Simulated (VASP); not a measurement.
**Gap, carriers and strain in TlBr (Fm-3m)**

Aim: the gap of TlBr, the masses at its band edges and their response to strain. The start is a computed cell from the Materials Project.

Method: LDA; plane waves and PAW (Tl_d, Br), in the first sound run; inputs show where later runs differ, in VASP 6.6.1.

## Step 1: The starting structure

The structure is cubic, space group Fm-3m (No. 225). Conventional cell: a = 6.684 Å, b = 6.684 Å, c = 6.684 Å, α = 90.00°, β = 90.00°, γ = 90.00°. Nearest to Tl lie 6 Br at 3.34 Å. Nearest to Br lie 6 Tl at 3.34 Å. Farther neighbours and most contacts between anions are not listed.

Coordinates:

```cif
data_structure
_symmetry_space_group_name_H-M 'Fm-3m'
_symmetry_Int_Tables_number 225
_cell_length_a 6.6841
_cell_length_b 6.6841
_cell_length_c 6.6841
_cell_angle_alpha 90.000
_cell_angle_beta 90.000
_cell_angle_gamma 90.000
_cell_volume 298.62
loop_
_atom_site_label
_atom_site_type_symbol
_atom_site_symmetry_multiplicity
_atom_site_Wyckoff_symbol
_atom_site_fract_x
_atom_site_fract_y
_atom_site_fract_z
_atom_site_occupancy
Tl1 Tl 4 a 0.00000 0.00000 0.00000 1
Br1 Br 4 b 0.50000 0.00000 0.00000 1
```

## Step 2: Relaxation of the atoms

The cell is kept as given; the atoms are relaxed first, so that no residual force shifts the band edges.

Input file INCAR:

```
SYSTEM = TlBr
PREC = Accurate
ENCUT = 400
EDIFF = 1E-06
NELM = 100
ISMEAR = 0
SIGMA = 0.02
LREAL = .FALSE.
ALGO = Normal
GGA = CA
NBANDS = 16
LORBIT = 11
LWAVE = .FALSE.
LCHARG = .FALSE.
KPAR = 4
IBRION = 2
NSW = 40
ISIF = 2
EDIFFG = -0.005
```

Input file POSCAR:

```
TlBr
1.0
    0.0000000000      3.3420420000      3.3420420000
    3.3420420000      0.0000000000      3.3420420000
    3.3420420000      3.3420420000      0.0000000000
Tl Br
1 1
Direct
    0.0000000000      0.0000000000      0.0000000000
    0.5000000000      0.5000000000      0.5000000000
```

Input file KPOINTS:

```
Automatic mesh
0
Gamma
8 8 8
0 0 0
```

Potentials, in the order of the species: Tl_d and Br (LDA family, release 64).

Launch:

```console
> mpirun -np 4 vasp_std
```

The program printed:

```text
[banner, memory and clock lines left out]
running    4 mpi-ranks, on    1 nodes
 distrk:  each k-point on    1 cores,    4 groups
 distr:  one band on    1 cores,    1 groups

 POSCAR found type information on POSCAR TlBr
 POSCAR found :  2 types and       2 ions
 LDA part: xc-table for (Slater(with rela. corr.)+CA(PZ))
 , standard interpolation
 POSCAR, INCAR and KPOINTS ok, starting setup
 FFT: planning ... GRIDC
 FFT: planning ... GRID_SOFT
 FFT: planning ... GRID
 WAVECAR not read
 entering main loop
       N       E                     dE             d eps       ncg     rms          rms(c)
DAV:   1     0.760745474470E+02    0.76075E+02   -0.84047E+03  1008   0.851E+02
DAV:   2    -0.359555993293E+01   -0.79670E+02   -0.78353E+02  1144   0.195E+02
DAV:   3    -0.665291206878E+01   -0.30574E+01   -0.30519E+01  1200   0.337E+01
DAV:   4    -0.667002719813E+01   -0.17115E-01   -0.17114E-01  1184   0.300E+00
DAV:   5    -0.667023167416E+01   -0.20448E-03   -0.20447E-03  1176   0.307E-01    0.275E+00
DAV:   6    -0.647054469187E+01    0.19969E+00   -0.40425E-01  1032   0.286E+00    0.163E+00
DAV:   7    -0.645288757728E+01    0.17657E-01   -0.94374E-02  1104   0.125E+00    0.813E-01
DAV:   8    -0.645195349893E+01    0.93408E-03   -0.11884E-02  1152   0.682E-01    0.158E-01
DAV:   9    -0.645162388488E+01    0.32961E-03   -0.16058E-03  1120   0.200E-01    0.617E-02
DAV:  10    -0.645167502002E+01   -0.51135E-04   -0.11337E-04  1136   0.578E-02    0.981E-03
DAV:  11    -0.645167720798E+01   -0.21880E-05   -0.28471E-06  1216   0.104E-02    0.820E-03
DAV:  12    -0.645167723678E+01   -0.28793E-07   -0.10303E-06   864   0.760E-03
   1 F= -.64516772E+01 E0= -.64516772E+01  d E =-.645168E+01
 curvature:   0.00 expect dE= 0.000E+00 dE for cont linesearch  0.000E+00
 trial: gam= 0.00000 g(F)=  0.377E-60 g(S)=  0.000E+00 ort = 0.000E+00 (trialstep = 0.100E+01)
 search vector abs. value=  0.100E-09
 reached required accuracy - stopping structural energy minimisation
```

Elapsed: 8.8 s, on 4 MPI ranks of AMD EPYC 7R43, shared host; peak memory 0.52 GiB.

Lines that name or quote the potential files are left out of all logs, and their timing lines are given in words.

OUTCAR, selected parts (step 2):

```text
ion  position               nearest neighbor table
   1  0.000  0.000  0.000-   2 3.34   2 3.34   2 3.34   2 3.34   2 3.34   2 3.34
   2  0.500  0.500  0.500-   1 3.34   1 3.34   1 3.34   1 3.34   1 3.34   1 3.34

  LATTYP: Found a face centered cubic cell.
 ALAT       =     6.6840840000

 Subroutine GETGRP returns: Found 48 space group operations
 (whereof 48 operations were pure point group operations)

The static configuration has the point symmetry O_h .

 Found     29 irreducible k-points:

   k-points           NKPTS =     29   k-points in BZ     NKDIM =     29   number of bands    NBANDS=     16

   dimension x,y,z NGX =    32 NGY =   32 NGZ =   32
   dimension x,y,z NGXF=    64 NGYF=   64 NGZF=   64

   ENCUT  =  400.0 eV  29.40 Ry    5.42 a.u.   7.71  7.71  7.71*2*pi/ulx,y,z

   NELECT =      20.0000    total number of electrons

 k-points in reciprocal lattice and weights: Automatic mesh
   0.00000000  0.00000000  0.00000000       0.002
   0.12500000  0.00000000  0.00000000       0.016
   0.25000000  0.00000000  0.00000000       0.016
   0.37500000  0.00000000  0.00000000       0.016
   0.50000000  0.00000000  0.00000000       0.008
   0.12500000  0.12500000  0.00000000       0.012
   0.25000000  0.12500000  0.00000000       0.047
   0.37500000  0.12500000  0.00000000       0.047
   0.50000000  0.12500000  0.00000000       0.047
[...]
-0.37500000  0.50000000  0.12500000       0.023
  -0.25000000  0.50000000  0.25000000       0.012

 average (electrostatic) potential at core
       1 -87.1000       2 -69.3827

 E-fermi :   1.2096

 k-point     1 :       0.0000    0.0000    0.0000
  band No.  band energies     occupation
    ...
      6      -8.8522      2.00000
      7      -3.1762      2.00000
      8      -0.4773      2.00000
      9      -0.4773      2.00000
     10      -0.4773      2.00000
     11       7.1463      0.00000
     12       7.1463      0.00000
     13       7.1463      0.00000
     14       9.0862      0.00000
     15       9.0862      0.00000
    ...

 k-point     2 :       0.1250    0.0000    0.0000
  band No.  band energies     occupation
    ...
      6      -8.8505      2.00000
      7      -3.3498      2.00000
      8      -0.4563      2.00000
      9      -0.4563      2.00000
     10      -0.2450      2.00000
     11       6.0768      0.00000
     12       6.6860      0.00000
     13       6.6860      0.00000
     14       8.8577      0.00000
     15       9.3727      0.00000
    ...

 k-point     3 :       0.2500    0.0000    0.0000
  band No.  band energies     occupation
    ...
      6      -8.8397      2.00000
      7      -3.6968      2.00000
      8      -0.4024      2.00000
      9      -0.4024      2.00000
     10       0.2756      2.00000
     11       4.6325      0.00000
     12       5.9062      0.00000
     13       5.9062      0.00000
     14       8.8157      0.00000
     15      10.0660      0.00000
    ...

  Total       -1.1046185     -1.1046185     -1.1046185     -0.0000000     -0.0000000      0.0000000
  in kB      -23.7059395    -23.7059395    -23.7059395     -0.0000000     -0.0000000      0.0000000
  external PRESSURE =     -23.7059395 kB  Pullay stress =       0.0000000 kB

  energy-cutoff  :      400.00
  volume of cell :       74.66
      direct lattice vectors                 reciprocal lattice vectors
     0.000000000  3.342042000  3.342042000    -0.149609131  0.149609131  0.149609131
     3.342042000  0.000000000  3.342042000     0.149609131 -0.149609131  0.149609131
     3.342042000  3.342042000  0.000000000     0.149609131  0.149609131 -0.149609131

 POSITION                                       TOTAL-FORCE (eV/Angst)
 -----------------------------------------------------------------------------------
      0.00000      0.00000      0.00000        -0.000000      0.000000      0.000000
      3.34204      3.34204      3.34204         0.000000      0.000000     -0.000000
 -----------------------------------------------------------------------------------
    total drift:                                0.000000     -0.000000     -0.000000

  FREE ENERGIE OF THE ION-ELECTRON SYSTEM (eV)
  ---------------------------------------------------
  free  energy   TOTEN  =        -6.4516772368 eV

  energy  without entropy=       -6.4516772368  energy(sigma->0) =       -6.45167724

 reached required accuracy - stopping structural energy minimisation

 total charge
# of ion       s       p       d       tot
------------------------------------------
    1        1.304   0.140   9.657  11.101
    2        1.614   3.202   0.006   4.823
--------------------------------------------------
tot          2.918   3.342   9.663  15.924

[... 3 further parts left out ...]
```

The gap is read on the k-mesh alone, so it is an upper bound where the band edges lie off the mesh. The run keeps the 48 symmetry operations of its start, so it cannot find a distortion of lower symmetry.

The forces vanish from the start, and no atom moves.

This step gave:

```yaml
scf_cycles: 12
electrons: 20
bands: 16
irreducible_k_points: 29
symmetry_operations: 48
free_energy_toten: -6.452 eV
fermi_energy: 1.210 eV
pressure: -2.371 GPa
metallic: no
valence_top_at_k: 0.5, 0, 0
conduction_bottom_at_k: 0.5, 0, 0
least_direct_gap_at_k: 0.5, 0, 0
gap_on_the_k_mesh: 1.930 eV
least_direct_gap_on_the_k_mesh: 1.930 eV
```

## Step 3: Bands on a dense mesh

A dense even mesh and a path are solved together, since either alone can miss a band edge.

Edit INCAR of step 2 so:

```diff
@@ -10,3 +10,3 @@
 GGA = CA
-NBANDS = 16
+NBANDS = 22
 LORBIT = 11
@@ -15,5 +15,2 @@
 KPAR = 4
-IBRION = 2
-NSW = 40
 ISIF = 2
-EDIFFG = -0.005
```

POSCAR is that of step 2.

Input file KPOINTS:

```
Automatic mesh
0
Gamma
10 10 10
0 0 0
```

Input file KPOINTS_OPT:

```
Line mode
24
Line-mode
Reciprocal
  0.00000000   0.00000000   0.00000000 GAMMA
  0.50000000   0.00000000   0.50000000 X

  0.50000000   0.00000000   0.50000000 X
  0.50000000   0.25000000   0.75000000 W

  0.50000000   0.25000000   0.75000000 W
  0.37500000   0.37500000   0.75000000 K

  0.37500000   0.37500000   0.75000000 K
  0.00000000   0.00000000   0.00000000 GAMMA

  0.00000000   0.00000000   0.00000000 GAMMA
  0.50000000   0.50000000   0.50000000 L

  0.50000000   0.50000000   0.50000000 L
  0.62500000   0.25000000   0.62500000 U

  0.62500000   0.25000000   0.62500000 U
  0.50000000   0.25000000   0.75000000 W

  0.50000000   0.25000000   0.75000000 W
  0.50000000   0.50000000   0.50000000 L

  0.50000000   0.50000000   0.50000000 L
  0.37500000   0.37500000   0.75000000 K

  0.62500000   0.25000000   0.62500000 U
  0.50000000   0.00000000   0.50000000 X
```

Launch:

```console
> mpirun -np 4 vasp_std
```

The program printed:

```text
[... set-up lines as in an earlier step ...]
 entering main loop
       N       E                     dE             d eps       ncg     rms          rms(c)
DAV:   1     0.842267102453E+02    0.84227E+02   -0.80311E+03  2188   0.621E+02
DAV:   2    -0.289017147327E+01   -0.87117E+02   -0.83712E+02  2468   0.166E+02
DAV:   3    -0.664262174217E+01   -0.37525E+01   -0.37360E+01  2560   0.285E+01
DAV:   4    -0.666989626920E+01   -0.27275E-01   -0.27272E-01  2330   0.290E+00
DAV:   5    -0.667023540972E+01   -0.33914E-03   -0.33914E-03  2580   0.319E-01    0.275E+00
DAV:   6    -0.647033373617E+01    0.19990E+00   -0.28626E-01  2212   0.208E+00    0.158E+00
DAV:   7    -0.645324424973E+01    0.17089E-01   -0.82950E-02  2416   0.936E-01    0.843E-01
DAV:   8    -0.645238384315E+01    0.86041E-03   -0.13776E-02  2326   0.544E-01    0.244E-01
DAV:   9    -0.645163160863E+01    0.75223E-03   -0.20314E-03  2290   0.183E-01    0.760E-02
DAV:  10    -0.645168491032E+01   -0.53302E-04   -0.17268E-04  2416   0.524E-02    0.931E-03
DAV:  11    -0.645168594267E+01   -0.10323E-05   -0.51985E-06  2460   0.924E-03    0.944E-03
DAV:  12    -0.645168621767E+01   -0.27500E-06   -0.81206E-07  2072   0.416E-03
   1 F= -.64516862E+01 E0= -.64516862E+01  d E =-.213134E-20
 Start KPOINTS_OPT (optional k-point list driver)
k-point batch [1-47\240]
       N       E                     dE             ncg
DAV:   1    -0.165157079897E+04   -0.20598E+05     2124
DAV:   2    -0.571794831260E+04   -0.40664E+04     2544
DAV:   3    -0.588171361046E+04   -0.16377E+03     2624
DAV:   4    -0.588289194226E+04   -0.11783E+01     2302
DAV:   5    -0.588290714488E+04   -0.15203E-01     2604
DAV:   6    -0.588290749040E+04   -0.34552E-03     2446
DAV:   7    -0.588290750038E+04   -0.99802E-05     2566
DAV:   8    -0.588290750065E+04   -0.26862E-06     1680
[...]
k-point batch [236-240\240]
       N       E                     dE             ncg
DAV:   1     0.218256536924E+05   -0.28651E+04      228
DAV:   2     0.214180763853E+05   -0.40758E+03      266
DAV:   3     0.214024135817E+05   -0.15663E+02      282
DAV:   4     0.214022928407E+05   -0.12074E+00      238
DAV:   5     0.214022912919E+05   -0.15488E-02      286
DAV:   6     0.214022912629E+05   -0.28943E-04      260
DAV:   7     0.214022912622E+05   -0.70680E-06      290
```

Elapsed: 55 s, on 4 MPI ranks; peak memory 0.74 GiB.

Parts of OUTCAR (step 3):

```text
The static configuration has the point symmetry O_h .

 Found     47 irreducible k-points:

   k-points           NKPTS =     47   k-points in BZ     NKDIM =     47   number of bands    NBANDS=     22

   NELECT =      20.0000    total number of electrons

 E-fermi :   1.2446

 k-point     1 :       0.0000    0.0000    0.0000
  band No.  band energies     occupation
    ...
      6      -8.8523      2.00000
      7      -3.1762      2.00000
      8      -0.4773      2.00000
      9      -0.4773      2.00000
     10      -0.4773      2.00000
     11       7.1463      0.00000
     12       7.1463      0.00000
     13       7.1463      0.00000
     14       9.0862      0.00000
     15       9.0862      0.00000
    ...

 k-point     2 :       0.1000    0.0000    0.0000
  band No.  band energies     occupation
    ...
      6      -8.8520      2.00000
      7      -3.2920      2.00000
      8      -0.4637      2.00000
      9      -0.4637      2.00000
     10      -0.3238      2.00000
     11       6.3750      0.00000
     12       6.8307      0.00000
     13       6.8307      0.00000
     14       8.9171      0.00000
     15       9.2773      0.00000
    ...

  Total       -1.1052846     -1.1052846     -1.1052846      0.0000000      0.0000000      0.0000000
  in kB      -23.7202358    -23.7202358    -23.7202358      0.0000000      0.0000000      0.0000000
  external PRESSURE =     -23.7202358 kB  Pullay stress =       0.0000000 kB

 POSITION                                       TOTAL-FORCE (eV/Angst)
 -----------------------------------------------------------------------------------
      0.00000      0.00000      0.00000        -0.000000     -0.000000     -0.000000
      3.34204      3.34204      3.34204         0.000000      0.000000      0.000000
 -----------------------------------------------------------------------------------
    total drift:                                0.000000     -0.000000     -0.000000

  FREE ENERGIE OF THE ION-ELECTRON SYSTEM (eV)
  ---------------------------------------------------
  free  energy   TOTEN  =        -6.4516862177 eV

  energy  without entropy=       -6.4516862177  energy(sigma->0) =       -6.45168622

[... 7 parts as in an earlier step ...]

[... 6 further parts left out ...]
```

Numbers from this step:

| Quantity | Value |
| --- | --- |
| bands | 22 |
| irreducible k-points | 47 |
| Fermi energy | 1.245 eV |
| pressure | -2.372 GPa |
| least gap on mesh and path | 1.930 eV |
| least direct gap on mesh and path | 1.930 eV |

The electronic bands at the labelled points (eV, zero at the valence-band top; v1 is the highest filled band, c1 the lowest empty one):

| point | v4 | v3 | v2 | v1 | c1 | c2 | c3 | c4 |
| --- | --- | --- | --- | --- | --- | --- | --- | --- |
| Γ | -4.30 | -1.60 | -1.60 | -1.60 | 6.02 | 6.02 | 6.02 | 7.96 |
| 0.52 of the way | -4.64 | -1.89 | -1.89 | -1.07 | 3.47 | 5.58 | 5.58 | 6.28 |
| X | -3.97 | -3.01 | -2.15 | -2.15 | 5.03 | 5.62 | 5.78 | 5.78 |
| 0.52 of the way | -4.27 | -2.88 | -2.29 | -1.45 | 4.62 | 4.95 | 5.01 | 7.04 |
| W | -4.45 | -2.60 | -2.60 | -0.83 | 3.70 | 4.86 | 4.86 | 8.76 |
| 0.48 of the way | -4.48 | -2.73 | -2.28 | -1.01 | 3.83 | 4.88 | 4.88 | 7.80 |
| K | -4.51 | -2.78 | -1.89 | -1.36 | 3.95 | 4.89 | 4.98 | 7.24 |
| 0.48 of the way | -4.87 | -2.00 | -1.41 | -0.51 | 2.94 | 4.33 | 4.96 | 8.56 |
| Γ | -4.30 | -1.60 | -1.60 | -1.60 | 6.02 | 6.02 | 6.02 | 7.96 |
| 0.52 of the way | -4.85 | -1.52 | -1.52 | -0.80 | 3.40 | 4.72 | 4.72 | 7.71 |
| L | -5.21 | -1.44 | -1.44 | 0.00 | 1.93 | 3.99 | 3.99 | 8.62 |
| 0.52 of the way | -4.97 | -2.09 | -1.62 | -0.64 | 2.78 | 4.36 | 4.53 | 8.45 |
| U | -4.51 | -2.78 | -1.89 | -1.36 | 3.95 | 4.89 | 4.98 | 7.24 |
| 0.48 of the way | -4.49 | -2.73 | -2.24 | -1.05 | 3.84 | 4.88 | 4.89 | 7.73 |
| W | -4.45 | -2.60 | -2.60 | -0.83 | 3.70 | 4.86 | 4.86 | 8.76 |
| 0.48 of the way | -4.89 | -2.14 | -1.86 | -0.65 | 2.93 | 4.49 | 4.61 | 8.73 |
| L | -5.21 | -1.44 | -1.44 | 0.00 | 1.93 | 3.99 | 3.99 | 8.62 |
| 0.48 of the way | -5.01 | -2.00 | -1.60 | -0.56 | 2.67 | 4.31 | 4.47 | 8.53 |
| K | -4.51 | -2.78 | -1.89 | -1.36 | 3.95 | 4.89 | 4.98 | 7.24 |
| jump to U | -4.51 | -2.78 | -1.89 | -1.36 | 3.95 | 4.89 | 4.98 | 7.24 |
| 0.48 of the way | -4.18 | -2.94 | -2.07 | -1.88 | 4.87 | 4.99 | 5.51 | 6.38 |
| X | -3.97 | -3.01 | -2.15 | -2.15 | 5.03 | 5.62 | 5.78 | 5.78 |

Of the projections kept (Tl, Br), the largest for each band there; the rest of the weight can lie on other orbitals:

| point | v4 | v3 | v2 | v1 | c1 | c2 | c3 | c4 |
| --- | --- | --- | --- | --- | --- | --- | --- | --- |
| Γ | Tl 0.89 | Br 0.97 | Br 0.97 | Br 0.97 | Tl 0.90 | Tl 0.90 | Tl 0.90 | Br 0.57 |
| X | Tl 0.98 | Br 0.88 | Br 0.93 | Br 0.93 | Br 0.61 | Tl 0.54 | Tl 0.67 | Tl 0.67 |
| W | Tl 0.87 | Br 0.90 | Br 0.90 | Br 0.78 | Tl 0.88 | Br 0.56 | Br 0.56 | Tl 0.72 |
| K | Tl 0.85 | Br 0.89 | Br 0.94 | Br 0.69 | Tl 0.60 | Br 0.59 | Tl 0.73 | Tl 0.69 |
| Γ | Tl 0.89 | Br 0.97 | Br 0.97 | Br 0.97 | Tl 0.90 | Tl 0.90 | Tl 0.90 | Br 0.57 |
| L | Tl 0.77 | Br 0.97 | Br 0.97 | Br 0.63 | Tl 0.78 | Tl 0.91 | Tl 0.91 | Br 0.58 |

The electronic bands as a text plot (rows in eV, shown from -5.2 to 7.9 only):

```
    7.7 |++         +  + +      ++ +++++      + +           ++
    7.1 |  +            +                      +              +
    6.6 |   +      +                                           +
    6.0 |++  ++++++              +++                            +
    5.5 |  ++++++++            +++ ++                          ++
    4.9 | +     +++++++++++++++++   +++      ++++++++       +++++
    4.4 |      +    +     ++++++     + +   +++       +++  ++  +
    3.8 |  ++ +      +++++              +++   ++++++   +++   +
    3.3 |    +            +   +       +      +      +       +
    2.7 |                  +++         +    +        ++    +
    2.2 |                               ++++           ++++
    1.6 |
    1.1 |
    0.5 |
    0.0 |                               ****           ***
   -0.6 |                  ****       **    *     *****   **
   -1.1 | ****      *******    **   **       *****          **
   -1.7 |******    *     ***********************     ***********
   -2.2 |     *******  **  ***              **  ** ***     *  ***
   -2.7 |       ***********                   ******        *****
   -3.3 |
   -3.8 |        **                                             *
   -4.4 |********  *******     *******         *****         ***
   -4.9 |                 *****       *********     *********
         Γ       X    W  K        Γ      L     U  W     L   K|U X
```

At this level the gap is 1.93 eV. At -2.4 GPa the cell is away from the equilibrium volume of this level: left free, it would shrink.

(Continued in part 2 of 8.)

[Lines on the potential files, build, host, timing and source positions are cut from VASP's logs without a mark.]

[Logs are printed without paths, hosts, clocks, repeated set-up lines and the standing remarks that a program may print on its own settings, such as how far it seeks lower states.]

[Hosts, paths, dates, database ids (printed as entryN), source tags and the programs' standing remarks are cut or masked in the printed files.]

[In band tables of VASP the shares of atoms and orbitals are scaled to a sum of 1 inside the atoms' spheres.]

[Gaps and slopes under strain along one axis are those of the sampled path and mesh points; where strain splits equal valleys, another of them can be the edge.]
